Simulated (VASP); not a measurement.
# Si (I4_1/amd) in VASP: further runs

Si is run at these levels: PBE+D3(BJ), PBE+D4, PBEsol; tasks: single point.

All numbers are computed with VASP 6.6.1; they aren't measurements. Logs are shortened: lines on timing, memory, paths and dates and some standing lists are left out, and cuts for length are marked.

## (1) The cell of the first run

It takes space group I4_1/amd (No. 141, tetragonal). Conventional cell: a = 4.789 Å, b = 4.789 Å, c = 2.571 Å, α = 90.00°, β = 90.00°, γ = 90.00°. Within 3.3 Å of Si (site symmetry -4m2) lie 10 Si at 2.48 to 3.07 Å.

## (2) Single point, PBE+D3(BJ)

The input, INCAR:

```
PREC     = Accurate       # precision mode
ENCUT    = 520            # plane-wave cutoff, eV
EDIFF    = 1E-6           # SCF threshold, eV
ISMEAR   = -1             # smearing method
SIGMA    = 0.05           # smearing width, eV
LREAL    = False          # projectors in reciprocal space
LASPH    = True           # aspherical terms in the spheres
NELM     = 60             # most SCF steps
ALGO     = Normal         # electronic algorithm
ISIF     = 2              # what is computed and relaxed
LWAVE    = False          # write WAVECAR
LCHARG   = False          # write CHGCAR
GGA      = PE             # functional
IVDW     = 12             # dispersion correction
NBANDS   = 11             # bands
```

The input, KPOINTS:

```
regular mesh
0
Gamma
  11 11 11
```

The input, POSCAR:

```
Si
1.0
   -2.3942519099      2.3942519099      1.2854247322
    2.3942519099     -2.3942519099      1.2854247322
    2.3942519099      2.3942519099     -1.2854247322
Si
2
Direct
    0.5000000000      0.5000000000      0.0000000000
    0.2500000000      0.7500000000      0.5000000000
```

Potentials or basis: VASP PAW PBE potentials, release 64 (Si).

On the command line:

```console
$ cat potpaw_PBE.64/Si/POTCAR > POTCAR
$ mpirun -np 1 vasp_std > vasp.out
```

OUTCAR:

```text
PREC = Accurate
   ENCUT = 520
   EDIFF = 1E-6
   ISMEAR = -1
   LREAL = False
   LASPH = True
   NELM = 60
   ISIF = 2
   GGA = PE
   IVDW = 12
 IVDW          = 12

 ion  position               nearest neighbor table
   1  0.500  0.500  0.000-   2 2.48   2 2.48   2 2.48   2 2.48   2 3.07   2 3.07   2 3.07   2 3.07

   2  0.250  0.750  0.500-   1 2.48   1 2.48   1 2.48   1 2.48   1 3.07   1 3.07   1 3.07   1 3.07

  LATTYP: Found a body centered tetragonal cell.
 ALAT       =     4.7885038198
 C/A-ratio  =     0.5368794849

  Lattice vectors:

 A1 = (  -2.3942519099,   2.3942519099,   1.2854247322)
 A2 = (   2.3942519099,  -2.3942519099,   1.2854247322)
 A3 = (   2.3942519099,   2.3942519099,  -1.2854247322)

Analysis of symmetry for initial positions (statically):
=====================================================================
 Subroutine PRICEL returns:
 Original cell was already a primitive cell.

 Routine SETGRP: Setting up the symmetry group for a
 body centered tetragonal supercell.

 Subroutine GETGRP returns: Found 16 space group operations
 (whereof  8 operations were pure point group operations)
 out of a pool of 16 trial point group operations.

The static configuration has the point symmetry D_2d.
 The point group associated with its full space group is D_4h.

Analysis of symmetry for dynamics (positions and initial velocities):
=====================================================================
 Subroutine PRICEL returns:
 Original cell was already a primitive cell.

 Routine SETGRP: Setting up the symmetry group for a
 body centered tetragonal supercell.

 Subroutine GETGRP returns: Found 16 space group operations
 (whereof  8 operations were pure point group operations)
 out of a pool of 16 trial point group operations.

The dynamic configuration has the point symmetry D_2d.
 The point group associated with its full space group is D_4h.

 Subroutine INISYM returns: Found 16 space group operations
 (whereof  8 operations are pure point group operations),
 and found     1 'primitive' translations

----------------------------------------------------------------------------------------

                                     Primitive cell

  volume of cell :      29.4745

  direct lattice vectors                    reciprocal lattice vectors
    -2.394251910  2.394251910  1.285424732     0.000000000  0.208833497  0.388976490
     2.394251910 -2.394251910  1.285424732     0.208833497  0.000000000  0.388976490
     2.394251910  2.394251910 -1.285424732     0.208833497  0.208833497  0.000000000

  length of vectors
     3.621767684  3.621767684  3.621767684     0.441490814  0.441490814  0.295335164

  position of ions in fractional coordinates (direct lattice)
     0.500000000  0.500000000  0.000000000
     0.250000000  0.750000000  0.500000000

  ion indices of the primitive-cell ions
   primitive index   ion index
                 1           1
                 2           2

----------------------------------------------------------------------------------------

 KPOINTS: regular mesh

Automatic generation of k-mesh.
 Grid dimensions read from file:
 generate k-points for:   11   11   11

 Generating k-lattice:

  Cartesian coordinates                     Fractional coordinates (reciprocal lattice)
     0.000000000  0.018984863  0.035361499     0.090909091 -0.000000000  0.000000000
     0.018984863  0.000000000  0.035361499    -0.000000000  0.090909091  0.000000000
     0.018984863  0.018984863  0.000000000     0.000000000  0.000000000  0.090909091

  Length of vectors
     0.040135529  0.040135529  0.026848651

  Shift w.r.t. Gamma in fractional coordinates (k-lattice)
     0.000000000  0.000000000  0.000000000

 Subroutine IBZKPT returns following result:
 ===========================================

 Found    126 irreducible k-points:

 Following reciprocal coordinates:
            Coordinates               Weight
  0.000000  0.000000  0.000000      1.000000
  0.090909  0.000000 -0.000000      8.000000
  0.181818  0.000000  0.000000      8.000000
  0.272727  0.000000  0.000000      8.000000
  0.363636  0.000000  0.000000      8.000000
  0.454545  0.000000 -0.000000      8.000000
[... 16 lines left out ...]
 -0.272727  0.181818  0.000000     16.000000
 -0.181818  0.181818  0.000000      4.000000
 [... further k-points ...]
   k-points           NKPTS =    126   k-points in BZ     NKDIM =    126   number of bands    NBANDS=     11
   number of dos      NEDOS =    301   number of ions     NIONS =      2
   total plane-waves  NPLWV =  21952
   dimension x,y,z NGX =    28 NGY =   28 NGZ =   28
   dimension x,y,z NGXF=    56 NGYF=   56 NGZF=   56
   ions per type =               2
   NGX,Y,Z   is equivalent  to a cutoff of  12.85, 12.85, 12.85 a.u.
   NGXF,Y,Z  is equivalent  to a cutoff of  25.71, 25.71, 25.71 a.u.
 SYSTEM =  unknown system
   PREC   = accura    normal or accurate (medium, high low for compatibility)
   ISTART =      0    job   : 0-new  1-cont  2-samecut
   ICHARG =      2    charge: 1-file 2-atom 10-const
   ISPIN  =      1    spin polarized calculation?
   LNONCOLLINEAR =      F non collinear calculations
   LSORBIT =      F    spin-orbit coupling
   LASPH  =      T    aspherical Exc in radial PAW
   ENCUT  =  520.0 eV  38.22 Ry    6.18 a.u.   6.73  6.73  6.73*2*pi/ulx,y,z
   NELM   =     60;   NELMIN=  2; NELMDL= -5     # of ELM steps
   EDIFF  = 0.1E-05   stopping-criterion for ELM
   LREAL  =      F    real-space projection
   EDIFFG = 0.1E-04   stopping-criterion for IOM
   NSW    =      0    number of steps for IOM
   IBRION =     -1    ionic relax: 0-MD 1-quasi-New 2-CG
   NFREE  =      0    steps in history (QN), initial steepest desc. (CG)
   ISIF   =      2    stress and relaxation
   ISYM   =      2    0-nonsym 1-usesym 2-fastsym
   POTIM  = 0.5000    time-step for ionic-motion
   TEBEG  =    0.0;   TEEND  =   0.0 temperature during run
   PSTRESS=    0.0 pullay stress
   NELECT =       8.0000    total number of electrons
   NUPDOWN=      -1.0000    fix difference up-down
   EMIN   =  10.00;   EMAX   =-10.00  energy-range for DOS
   EFERMI =   0.00;   METHOD = LEGACY
   ISMEAR =    -1;   SIGMA  =   0.05  broadening in eV -4-tet -1-fermi 0-gaus
   EFERMI_NEDOS =   21; number of points for ismear=-14 and -15
   IALGO  =     38    algorithm
   IMIX   =      4    mixing-type and parameters
     AMIX     =   0.40;   BMIX     =  1.00
     AMIX_MAG =   1.60;   BMIX_MAG =  1.00
  volume/ion in A,a.u.               =      14.74        99.45
  Fermi-wavevector in a.u.,A,eV,Ry     =   1.059960  2.003034 15.286346  1.123515
  Thomas-Fermi vector in A             =   2.195324
   LORBIT       =      0    0 simple, 1 ext, 2 COOP (PROOUT), +10 PAW based schemes
   GGA     = PE    functional components
   LHFCALC =     F    Hartree Fock is set to
   AEXX    =    0.0000 exact exchange contribution
   IVDW    =    12    specifies the selected vdW correction
   LEPSILON=     F    determine dielectric tensor
   LRPA    =     F    only Hartree local field effects (RPA)
 non-spin polarized calculation
  energy-cutoff  :      520.00
  volume of cell :       29.47
 maximum number of plane-waves:       804
   NGX = 13   NGY = 13   NGZ = 13

 number of electron       7.9999999 magnetization

 Free energy of the ion-electron system (eV)
  ---------------------------------------------------
  ext. energy  EPLUGINS =         0.00000000
  ---------------------------------------------------
  free energy    TOTEN  =       -10.24786063 eV

  energy without entropy =      -10.24167133  energy(sigma->0) =      -10.24476598

 E-fermi :   9.5950     XC(G=0): -11.0422

 val. band max:        9.5565018067   @ k =   0.2727   0.0000   0.0000
 cond. band min:       9.6001293946   @ k =   0.4545   0.3636   0.0000
 fundamental gap:      0.0436275879
 Fermi energy:         9.5950335243

 k-point     1 :       0.0000    0.0000    0.0000
  band No.  band energies     occupation
      1      -4.4577      2.00000
      2       6.8625      2.00000
      3       6.8625      2.00000
      4       7.2441      2.00000
      5      10.9300      0.00000
      6      17.3250      0.00000
      7      18.4950      0.00000
      8      18.4950      0.00000
      9      19.7082      0.00000
     10      19.7964      0.00000
     11      20.7231      0.00000

 k-point     2 :       0.0909    0.0000   -0.0000
  band No.  band energies     occupation
      1      -4.2252      2.00000
      2       6.1779      2.00000
      3       6.7846      2.00000
      4       8.3266      2.00000
      5      11.4383      0.00000
      6      16.1543      0.00000
      7      16.9668      0.00000
      8      18.3222      0.00000
      9      18.3385      0.00000
     10      19.5137      0.00000
     11      21.4310      0.00000

 k-point     3 :       0.1818    0.0000    0.0000
  band No.  band energies     occupation
      1      -3.5295      2.00000
      2       5.7517      2.00000
      3       6.7160      2.00000
      4       9.8387      0.01517
      5      12.7606      0.00000
      6      13.6691      0.00000
      7      14.2962      0.00000
      8      16.5944      0.00000
      9      16.9145      0.00000
     10      18.3170      0.00000
     11      20.4301      0.00000

 k-point     4 :       0.2727    0.0000    0.0000
  band No.  band energies     occupation
      1      -2.3766      2.00000
      2       5.7440      2.00000
      3       6.8675      2.00000
      4       9.5565      1.36732
      5      11.8942      0.00000
      6      12.8326      0.00000
      7      13.8424      0.00000
      8      15.3392      0.00000
      9      15.5179      0.00000
     10      17.0296      0.00000
     11      21.0867      0.00000

 k-point     5 :       0.3636    0.0000    0.0000
  band No.  band energies     occupation
      1      -0.7782      2.00000
      2       6.0064      2.00000
      3       6.7717      2.00000
      4       7.3011      2.00000
      5      10.0911      0.00010
      6      12.2253      0.00000
      7      14.5628      0.00000
      8      14.5779      0.00000
      9      16.3695      0.00000
     10      17.6029      0.00000
     11      22.3193      0.00000
[... 211 lines left out ...]
 k-point    21 :      -0.4545    0.1818    0.0000
  band No.  band energies     occupation
      1      -1.3581      2.00000
      2       2.9962      2.00000
      3       7.3466      2.00000
      4       8.6724      2.00000
      5      10.9920      0.00000
      6      12.9338      0.00000
      7      14.1116      0.00000
      8      16.4681      0.00000
      9      18.1704      0.00000
     10      19.5546      0.00000
     11      20.4968      0.00000

 k-point    22 :      -0.3636    0.1818   -0.0000
  band No.  band energies     occupation
      1      -2.7078      2.00000
      2       2.7771      2.00000
      3       7.1389      2.00000
      4      11.0437      0.00000
      5      12.1100      0.00000
      6      12.9799      0.00000
      7      14.7592      0.00000
      8      16.8203      0.00000
      9      16.9229      0.00000
     10      19.7424      0.00000
     11      21.4148      0.00000

 k-point    23 :      -0.2727    0.1818    0.0000
  band No.  band energies     occupation
      1      -3.6058      2.00000
      2       2.9931      2.00000
      3       7.1943      2.00000
      4       9.9697      0.00111
      5      13.2543      0.00000
      6      14.5937      0.00000
      7      15.6682      0.00000
      8      16.9580      0.00000
      9      17.6664      0.00000
     10      21.5815      0.00000
     11      22.4203      0.00000

 k-point    24 :      -0.1818    0.1818    0.0000
  band No.  band energies     occupation
      1      -4.0440      2.00000
      2       3.6355      2.00000
      3       7.2400      2.00000
      4       9.0728      1.99994
      5      13.3811      0.00000
      6      14.3698      0.00000
      7      16.3375      0.00000
      8      19.3984      0.00000
      9      19.7284      0.00000
     10      20.2519      0.00000
     11      22.0592      0.00000

 [... further k-points ...]

------------------------ aborting loop because EDIFF is reached ----------------------------------------

 Edisp (eV)   -0.84548

 E8    (eV) :    -0.3468

  FORCE on cell =-STRESS in cart. coord.  units (eV):
  Direction    XX          YY          ZZ          XY          YZ          ZX
  --------------------------------------------------------------------------------------
  -------------------------------------------------------------------------------------
  Total      -0.01318    -0.01318    -0.01211     0.00000     0.00000     0.00000
  in kB      -0.71649    -0.71649    -0.65807     0.00000     0.00000     0.00000
  external pressure =       -0.70 kB  Pullay stress =        0.00 kB

 VOLUME and BASIS-vectors are now :
 -----------------------------------------------------------------------------
  energy-cutoff  :      520.00
  volume of cell :       29.47
      direct lattice vectors                 reciprocal lattice vectors
    -2.394251910  2.394251910  1.285424732     0.000000000  0.208833497  0.388976490
     2.394251910 -2.394251910  1.285424732     0.208833497  0.000000000  0.388976490
     2.394251910  2.394251910 -1.285424732     0.208833497  0.208833497  0.000000000

 POSITION                                       TOTAL-FORCE (eV/Angst)
 -----------------------------------------------------------------------------------
      0.00000      0.00000      1.28542         0.000000      0.000000      0.000000
      2.39425     -0.00000      0.64271        -0.000000     -0.000000     -0.000000
 -----------------------------------------------------------------------------------
    total drift:                                0.000000      0.000000      0.000000

  FREE ENERGIE OF THE ION-ELECTRON SYSTEM (eV)
  ---------------------------------------------------
  free  energy   TOTEN  =       -11.0933446741 eV

  energy  without entropy=      -11.0871553760  energy(sigma->0) =      -11.09025003
```

Run time: 38 s. Hardware: 1 thread of Intel Xeon Platinum 8375C at 2.90GHz (Ice Lake), shared host; peak memory 0.17 GiB.

What came out:

```
Free energy                : -11.0933 eV
Pressure                   : -0.1 GPa
Band gap on the k mesh     : zero (band 4 reaches 11.61 eV, above the bottom of band 5 at 5.88 eV)
Dispersion energy per atom : -0.423 eV
```

Levels at points of the mesh, in eV from the Fermi level:
| k point | band 1 | band 2 | band 3 | band 4 | band 5 | band 6 | band 7 | band 8 | band 9 |
| --- | --- | --- | --- | --- | --- | --- | --- | --- | --- |
| (0.00, 0.00, 0.00) | -14.05 | -2.73 | -2.73 | -2.35 | 1.33 | 7.73 | 8.90 | 8.90 | 10.11 |

Caveat: pairwise dispersion overbinds metals, which lowers pressure and volume.

(Continued in part 2 of 2.)
